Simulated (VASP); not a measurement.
# Sr3Mg (Fm-3m) in VASP: further runs

Sr3Mg is run at these levels: PBEsol; tasks: single point, relaxation of cell and atoms.

Program: VASP 6.6.1. These are calculated values, not measurements. Logs are shortened: lines on timing, memory, paths and dates and some standing lists are left out, and cuts for length are marked.

### 1 The cell of the first run

It takes space group Fm-3m (No. 225, cubic). Conventional cell: a = 7.280 Å, b = 7.280 Å, c = 7.280 Å, α = 90.00°, β = 90.00°, γ = 90.00°. Sr (site symmetry m-3m) has 8 Sr at 3.15 Å and 6 Mg at 3.64 Å within 4.1 Å. Within 4.1 Å of Sr (site symmetry -43m) lie 10 Sr at 3.15 to 3.64 Å and 4 Mg at 3.15 Å. Mg (site symmetry m-3m) has 14 Sr at 3.15 to 3.64 Å within 4.1 Å.

### 2 Single point, PBEsol

INCAR reads:

```
ALGO = Normal
EDIFF = 1E-7
ENCUT = 520
GGA = PS
ISIF = 2
ISMEAR = -1
LASPH = True
LCHARG = False
LREAL = False
LWAVE = False
NBANDS = 24
NELM = 80
PREC = Accurate
SIGMA = 0.1
```

KPOINTS reads:

```
k-points
0
Gamma
  5 5 5
```

POSCAR reads:

```
Sr3Mg
1.0
    0.0000000000      3.6398549701      3.6398549701
    3.6398549701      0.0000000000      3.6398549701
    3.6398549701      3.6398549701      0.0000000000
Sr Mg
3 1
Direct
    0.5000000000      0.5000000000      0.5000000000
    0.7500000000      0.7500000000      0.7500000000
    0.2500000000      0.2500000000      0.2500000000
    0.0000000000      0.0000000000      0.0000000000
```

Potentials or basis: VASP PAW PBE potentials, release 64 (Sr_sv, Mg).

The run is started by

```
$ cat potpaw_PBE.64/Sr_sv/POTCAR potpaw_PBE.64/Mg/POTCAR > POTCAR
$ mpirun -np 1 vasp_std > vasp.out
```

OUTCAR:

```text
EDIFF = 1E-7
   ENCUT = 520
   GGA = PS
   ISIF = 2
   ISMEAR = -1
   LASPH = True
   LREAL = False
   NELM = 80
   PREC = Accurate

 ion  position               nearest neighbor table
   1  0.500  0.500  0.500-   3 3.15   3 3.15   3 3.15   2 3.15   3 3.15   2 3.15   2 3.15   2 3.15
                             4 3.64   4 3.64   4 3.64   4 3.64   4 3.64   4 3.64
   2  0.750  0.750  0.750-   1 3.15   1 3.15   1 3.15   1 3.15   4 3.15   4 3.15   4 3.15   4 3.15
                             3 3.64   3 3.64   3 3.64   3 3.64   3 3.64   3 3.64
   3  0.250  0.250  0.250-   4 3.15   4 3.15   4 3.15   1 3.15   4 3.15   1 3.15   1 3.15   1 3.15
                             2 3.64   2 3.64   2 3.64   2 3.64   2 3.64   2 3.64
   4  0.000  0.000  0.000-   2 3.15   2 3.15   2 3.15   2 3.15   3 3.15   3 3.15   3 3.15   3 3.15
                             1 3.64   1 3.64   1 3.64   1 3.64   1 3.64   1 3.64

  LATTYP: Found a face centered cubic cell.
 ALAT       =     7.2797099402

  Lattice vectors:

 A1 = (   0.0000000000,   3.6398549701,   3.6398549701)
 A2 = (   3.6398549701,   0.0000000000,   3.6398549701)
 A3 = (   3.6398549701,   3.6398549701,   0.0000000000)

Analysis of symmetry for initial positions (statically):
=====================================================================
 Subroutine PRICEL returns:
 Original cell was already a primitive cell.

 Routine SETGRP: Setting up the symmetry group for a
 face centered cubic supercell.

 Subroutine GETGRP returns: Found 48 space group operations
 (whereof 48 operations were pure point group operations)
 out of a pool of 48 trial point group operations.

The static configuration has the point symmetry O_h .

Analysis of symmetry for dynamics (positions and initial velocities):
=====================================================================
 Subroutine PRICEL returns:
 Original cell was already a primitive cell.

 Routine SETGRP: Setting up the symmetry group for a
 face centered cubic supercell.

 Subroutine GETGRP returns: Found 48 space group operations
 (whereof 48 operations were pure point group operations)
 out of a pool of 48 trial point group operations.

The dynamic configuration has the point symmetry O_h .

 Subroutine INISYM returns: Found 48 space group operations
 (whereof 48 operations are pure point group operations),
 and found     1 'primitive' translations

----------------------------------------------------------------------------------------

                                     Primitive cell

  volume of cell :      96.4456

  direct lattice vectors                    reciprocal lattice vectors
     0.000000000  3.639854970  3.639854970    -0.137368111  0.137368111  0.137368111
     3.639854970  0.000000000  3.639854970     0.137368111 -0.137368111  0.137368111
     3.639854970  3.639854970  0.000000000     0.137368111  0.137368111 -0.137368111

  length of vectors
     5.147532264  5.147532264  5.147532264     0.237928547  0.237928547  0.237928547

  position of ions in fractional coordinates (direct lattice)
     0.500000000  0.500000000  0.500000000
     0.750000000  0.750000000  0.750000000
     0.250000000  0.250000000  0.250000000
     0.000000000  0.000000000  0.000000000

  ion indices of the primitive-cell ions
   primitive index   ion index
                 1           1
                 2           2
                 3           3
                 4           4

----------------------------------------------------------------------------------------

 KPOINTS: k-points

Automatic generation of k-mesh.
 Grid dimensions read from file:
 generate k-points for:    5    5    5

 Generating k-lattice:

  Cartesian coordinates                     Fractional coordinates (reciprocal lattice)
    -0.027473622  0.027473622  0.027473622     0.200000000  0.000000000  0.000000000
     0.027473622 -0.027473622  0.027473622     0.000000000  0.200000000  0.000000000
     0.027473622  0.027473622 -0.027473622     0.000000000  0.000000000  0.200000000

  Length of vectors
     0.047585709  0.047585709  0.047585709

  Shift w.r.t. Gamma in fractional coordinates (k-lattice)
     0.000000000  0.000000000  0.000000000

 Subroutine IBZKPT returns following result:
 ===========================================

 Found     10 irreducible k-points:

 Following reciprocal coordinates:
            Coordinates               Weight
  0.000000  0.000000  0.000000      1.000000
  0.200000  0.000000  0.000000      8.000000
  0.400000  0.000000  0.000000      8.000000
  0.200000  0.200000  0.000000      6.000000
  0.400000  0.200000  0.000000     24.000000
 -0.400000  0.200000  0.000000     24.000000
 -0.200000  0.200000  0.000000     12.000000
  0.400000  0.400000  0.000000      6.000000
 -0.400000  0.400000  0.000000     12.000000
 -0.400000  0.400000  0.200000     24.000000
   k-points           NKPTS =     10   k-points in BZ     NKDIM =     10   number of bands    NBANDS=     24
   number of dos      NEDOS =    301   number of ions     NIONS =      4
   total plane-waves  NPLWV =  64000
   dimension x,y,z NGX =    40 NGY =   40 NGZ =   40
   dimension x,y,z NGXF=    80 NGYF=   80 NGZF=   80
   ions per type =               3   1
   NGX,Y,Z   is equivalent  to a cutoff of  12.92, 12.92, 12.92 a.u.
   NGXF,Y,Z  is equivalent  to a cutoff of  25.84, 25.84, 25.84 a.u.
 SYSTEM =  unknown system
   PREC   = accura    normal or accurate (medium, high low for compatibility)
   ISTART =      0    job   : 0-new  1-cont  2-samecut
   ICHARG =      2    charge: 1-file 2-atom 10-const
   ISPIN  =      1    spin polarized calculation?
   LNONCOLLINEAR =      F non collinear calculations
   LSORBIT =      F    spin-orbit coupling
   LASPH  =      T    aspherical Exc in radial PAW
   ENCUT  =  520.0 eV  38.22 Ry    6.18 a.u.   9.57  9.57  9.57*2*pi/ulx,y,z
   NELM   =     80;   NELMIN=  2; NELMDL= -5     # of ELM steps
   EDIFF  = 0.1E-06   stopping-criterion for ELM
   LREAL  =      F    real-space projection
   EDIFFG = 0.1E-05   stopping-criterion for IOM
   NSW    =      0    number of steps for IOM
   IBRION =     -1    ionic relax: 0-MD 1-quasi-New 2-CG
   NFREE  =      0    steps in history (QN), initial steepest desc. (CG)
   ISIF   =      2    stress and relaxation
   ISYM   =      2    0-nonsym 1-usesym 2-fastsym
   POTIM  = 0.5000    time-step for ionic-motion
   TEBEG  =    0.0;   TEEND  =   0.0 temperature during run
   PSTRESS=    0.0 pullay stress
   NELECT =      32.0000    total number of electrons
   NUPDOWN=      -1.0000    fix difference up-down
   EMIN   =  10.00;   EMAX   =-10.00  energy-range for DOS
   EFERMI =   0.00;   METHOD = LEGACY
   ISMEAR =    -1;   SIGMA  =   0.10  broadening in eV -4-tet -1-fermi 0-gaus
   EFERMI_NEDOS =   21; number of points for ismear=-14 and -15
   IALGO  =     38    algorithm
   IMIX   =      4    mixing-type and parameters
     AMIX     =   0.40;   BMIX     =  1.00
     AMIX_MAG =   1.60;   BMIX_MAG =  1.00
  volume/ion in A,a.u.               =      24.11       162.71
  Fermi-wavevector in a.u.,A,eV,Ry     =   1.133350  2.141721 17.476444  1.284482
  Thomas-Fermi vector in A             =   2.270053
   LORBIT       =      0    0 simple, 1 ext, 2 COOP (PROOUT), +10 PAW based schemes
   GGA     = PS    functional components
   LHFCALC =     F    Hartree Fock is set to
   AEXX    =    0.0000 exact exchange contribution
   IVDW    =     0    specifies the selected vdW correction
   LEPSILON=     F    determine dielectric tensor
   LRPA    =     F    only Hartree local field effects (RPA)
 non-spin polarized calculation
  energy-cutoff  :      520.00
  volume of cell :       96.45
 maximum number of plane-waves:      2637
 NGX is ok and might be reduce to    40
   NGX = 19   NGY = 19   NGZ = 19

 number of electron      32.0000000 magnetization

 Free energy of the ion-electron system (eV)
  ---------------------------------------------------
  ext. energy  EPLUGINS =         0.00000000
  ---------------------------------------------------
  free energy    TOTEN  =        -3.89670530 eV

  energy without entropy =       -3.76447679  energy(sigma->0) =       -3.83059104

 E-fermi :   4.5580     XC(G=0): -10.0162

 val. band max:        4.4998488882   @ k =  -0.2000   0.2000   0.0000
 cond. band min:       4.6037534024   @ k =   0.2000   0.2000   0.0000
 fundamental gap:      0.1039045143
 Fermi energy:         4.5580097850

 k-point     1 :       0.0000    0.0000    0.0000
  band No.  band energies     occupation
      1     -31.2546      2.00000
      2     -30.6439      2.00000
      3     -30.6287      2.00000
      4     -13.6497      2.00000
      5     -13.6497      2.00000
      6     -13.6497      2.00000
[... 16 lines left out ...]
     23       9.8280      0.00000
     24       9.8280      0.00000

 k-point     2 :       0.2000    0.0000    0.0000
  band No.  band energies     occupation
      1     -31.2245      2.00000
      2     -30.6576      2.00000
      3     -30.6479      2.00000
      4     -13.7512      2.00000
      5     -13.7306      2.00000
      6     -13.7306      2.00000
[... 16 lines left out ...]
     23       8.9853      0.00000
     24       9.1088      0.00000

 k-point     3 :       0.4000    0.0000    0.0000
  band No.  band energies     occupation
      1     -31.1687      2.00000
      2     -30.7003      2.00000
      3     -30.6657      2.00000
      4     -13.8257      2.00000
      5     -13.8257      2.00000
      6     -13.7748      2.00000
[... 16 lines left out ...]
     23       7.7610      0.00000
     24       7.7610      0.00000
[... 136 lines left out ...]
 k-point     9 :      -0.4000    0.4000    0.0000
  band No.  band energies     occupation
      1     -31.1228      2.00000
      2     -30.7221      2.00000
      3     -30.6928      2.00000
      4     -14.0303      2.00000
      5     -14.0302      2.00000
      6     -13.5224      2.00000
[... 16 lines left out ...]
     23       7.9770      0.00000
     24       8.6497      0.00000

 k-point    10 :      -0.4000    0.4000    0.2000
  band No.  band energies     occupation
      1     -31.1314      2.00000
      2     -30.7086      2.00000
      3     -30.6972      2.00000
      4     -14.0572      2.00000
      5     -13.8561      2.00000
      6     -13.6976      2.00000
[... 16 lines left out ...]
     23       7.5304      0.00000
     24       8.5516      0.00000

------------------------ aborting loop because EDIFF is reached ----------------------------------------

  FORCE on cell =-STRESS in cart. coord.  units (eV):
  Direction    XX          YY          ZZ          XY          YZ          ZX
  --------------------------------------------------------------------------------------
  -------------------------------------------------------------------------------------
  Total       12.1875656     12.1875656     12.1875656      0.0000000     -0.0000000      0.0000000
  in kB      202.4628354    202.4628354    202.4628354      0.0000000     -0.0000000      0.0000000
  external PRESSURE =     202.4628354 kB  Pullay stress =       0.0000000 kB

 VOLUME and BASIS-vectors are now :
 -----------------------------------------------------------------------------
  energy-cutoff  :      520.00
  volume of cell :       96.45
      direct lattice vectors                 reciprocal lattice vectors
     0.000000000  3.639854970  3.639854970    -0.137368111  0.137368111  0.137368111
     3.639854970  0.000000000  3.639854970     0.137368111 -0.137368111  0.137368111
     3.639854970  3.639854970  0.000000000     0.137368111  0.137368111 -0.137368111

 POSITION                                       TOTAL-FORCE (eV/Angst)
 -----------------------------------------------------------------------------------
      3.63985      3.63985      3.63985         0.000000      0.000000      0.000000
      5.45978      5.45978      5.45978        -0.000000     -0.000000     -0.000000
      1.81993      1.81993      1.81993        -0.000000     -0.000000      0.000000
      0.00000      0.00000      0.00000         0.000000      0.000000      0.000000
 -----------------------------------------------------------------------------------
    total drift:                               -0.000000     -0.000000      0.000000

  FREE ENERGIE OF THE ION-ELECTRON SYSTEM (eV)
  ---------------------------------------------------
  free  energy   TOTEN  =        -3.8967052991 eV

  energy  without entropy=       -3.7644767862  energy(sigma->0) =       -3.83059104
```

Run time: 18 s. Hardware: 1 thread of Intel Xeon 8481C, shared host; peak memory 0.24 GiB.

What came out:

- Free energy: -3.8967 eV
- Pressure: 20.2 GPa
- Band gap on the k mesh: zero (bands 16 and 17 overlap by 0.47 eV)

Caveat: the cell stands under pressure; the PAW data sets were made with another functional, which shifts forces and pressure a little.

### 3 Relaxation of cell and atoms, PBEsol, target pressure 20 GPa, at which the enthalpy is minimised

This run uses another cell than the first one, of 43.94 Å³/atom.

INCAR reads:

```
  PREC = Accurate
  ENCUT = 600
  EDIFF = 1E-6
  ISMEAR = -1
  SIGMA = 0.1
  LREAL = False
  LASPH = True
  NELM = 60
  ALGO = Normal
  ISIF = 3
  LWAVE = False
  LCHARG = False
  GGA = PS
  IBRION = 2
  NSW = 80
  EDIFFG = -0.01
  PSTRESS = 200.0
```

KPOINTS reads:

```
Automatic mesh
0
Gamma
  5 5 5
```

POSCAR reads:

```
Sr3Mg
1.0
    0.0000000000      4.4459280000      4.4459280000
    4.4459280000      0.0000000000      4.4459280000
    4.4459280000      4.4459280000      0.0000000000
Sr Mg
3 1
Direct
    0.5000000000      0.5000000000      0.5000000000
    0.7500000000      0.7500000000      0.7500000000
    0.2500000000      0.2500000000      0.2500000000
    0.0000000000      0.0000000000      0.0000000000
```

Potentials or basis: VASP PAW PBE potentials, release 64 (Sr_sv, Mg).

The run is started by

```
$ cat potpaw_PBE.64/Sr_sv/POTCAR potpaw_PBE.64/Mg/POTCAR > POTCAR
$ mpirun -np 1 vasp_std > vasp.out
```

OUTCAR:

```text
PREC = Accurate
   ENCUT = 600
   EDIFF = 1E-6
   ISMEAR = -1
   LREAL = False
   LASPH = True
   NELM = 60
   ISIF = 3
   GGA = PS
   IBRION = 2
   NSW = 80
   EDIFFG = -0.01
   PSTRESS = 200.0

 ion  position               nearest neighbor table
   1  0.500  0.500  0.500-   3 3.85   3 3.85   3 3.85   2 3.85   3 3.85   2 3.85   2 3.85   2 3.85

   2  0.750  0.750  0.750-   1 3.85   1 3.85   1 3.85   1 3.85   4 3.85   4 3.85   4 3.85   4 3.85
                             3 4.45   3 4.45   3 4.45   3 4.45   3 4.45   3 4.45
   3  0.250  0.250  0.250-   4 3.85   4 3.85   4 3.85   1 3.85   4 3.85   1 3.85   1 3.85   1 3.85
                             2 4.45   2 4.45   2 4.45   2 4.45   2 4.45   2 4.45
   4  0.000  0.000  0.000-   2 3.85   2 3.85   2 3.85   2 3.85   3 3.85   3 3.85   3 3.85   3 3.85

  LATTYP: Found a face centered cubic cell.
 ALAT       =     8.8918560000

  Lattice vectors:

[... 157 lines left out ...]

--------------------------------------- Ionic step        1  -------------------------------------------

 number of electron      32.0000000 magnetization

 Free energy of the ion-electron system (eV)
  ---------------------------------------------------
  ext. energy  EPLUGINS =         0.00000000
  ---------------------------------------------------
  free energy    TOTEN  =        -7.10468826 eV

  energy without entropy =       -6.91653364  energy(sigma->0) =       -7.01061095

 E-fermi :   1.7219     XC(G=0):  -7.8107

 val. band max:        1.7217964752   @ k =   0.0000   0.0000   0.0000
 cond. band min:       1.7256123400   @ k =   0.4000   0.2000   0.0000
 fundamental gap:      0.0038158647
 Fermi energy:         1.7219357733
[... 704 lines left out ...]
--------------------------------------- Ionic step        7  -------------------------------------------

 number of electron      32.0000000 magnetization

 Free energy of the ion-electron system (eV)
  ---------------------------------------------------
  ext. energy  EPLUGINS =         0.00000000
  ---------------------------------------------------
  free energy    TOTEN  =        -3.95025697 eV

  energy without entropy =       -3.81689654  energy(sigma->0) =       -3.88357676

 E-fermi :   4.5295     XC(G=0):  -9.9986

 val. band max:        4.4777326606   @ k =  -0.2000   0.2000   0.0000
 cond. band min:       4.5795819992   @ k =   0.2000   0.2000   0.0000
 fundamental gap:      0.1018493386
 Fermi energy:         4.5294512356
[... 263 lines left out ...]
  energy  without entropy=       -3.8168965414  energy(sigma->0) =       -3.88357676

  enthalpy is  TOTEN    =         8.1404000919 eV   P V=       12.0906570616

 reached required accuracy - stopping structural energy minimisation
```

Run time: 4.7 min. Hardware: 1 thread of Intel Xeon 8481C, shared host; peak memory 0.4 GiB.

What came out:

```
Free energy                                                : -3.9503 eV
Relaxed volume                                             : 24.21 Å³/atom
Relaxed cell                                               : a = 5.155 Å, b = 5.155 Å, c = 5.155 Å, α = 60.00°, β = 60.00°, γ = 60.00°
Space group after relaxing (to 0.1 Å)                      : Fm-3m (No. 225)
Energy change on relaxing (the run minimises the enthalpy) : +788.6 meV/atom
Ionic steps                                                : 7
Pressure after relaxing                                    : 20.0 GPa
Band gap on the k mesh                                     : zero (bands 16 and 17 overlap by 0.45 eV)
```

The path:
```
step  energy change (eV)  largest force (eV/Å)  pressure (GPa)  volume (Å³)
   1              0.0000                0.0000           -0.55       175.76
   2              9.4989                0.0000           59.96        67.84
   3              2.9251                0.0000           18.89        98.75
   4              3.0866                0.0000           19.69        97.40
   5              3.2450                0.0000           20.46        96.14
   6              3.1317                0.0000           19.89        97.04
   7              3.1544                0.0000           20.01        96.86
```

Final structure:
```xyz
4
Lattice="0.0000 3.6450 3.6450 3.6450 0.0000 3.6450 3.6450 3.6450 0.0000" Properties=species:S:1:pos:R:3 pbc="T T T"
Sr    3.6450    3.6450    3.6450
Sr    5.4675    5.4675    5.4675
Sr    1.8225    1.8225    1.8225
Mg    0.0000    0.0000    0.0000
```

Levels at points of the mesh, in eV from the Fermi level:
```tsv
k point	band 14	band 15	band 16	band 17	band 18	band 19
(0.00, 0.00, 0.00)	-1.03	-1.03	-0.29	-0.29	-0.29	2.04
```

Caveat: the cell is relaxed towards a set pressure, so the run minimises the enthalpy, not the energy; the volume moved by over 15 % at a fixed basis, so the end points are rough; the PAW data sets were made with another functional, which shifts forces and pressure a little.

The gap in the log of VASP goes by the Fermi energy; the results here count the filled bands.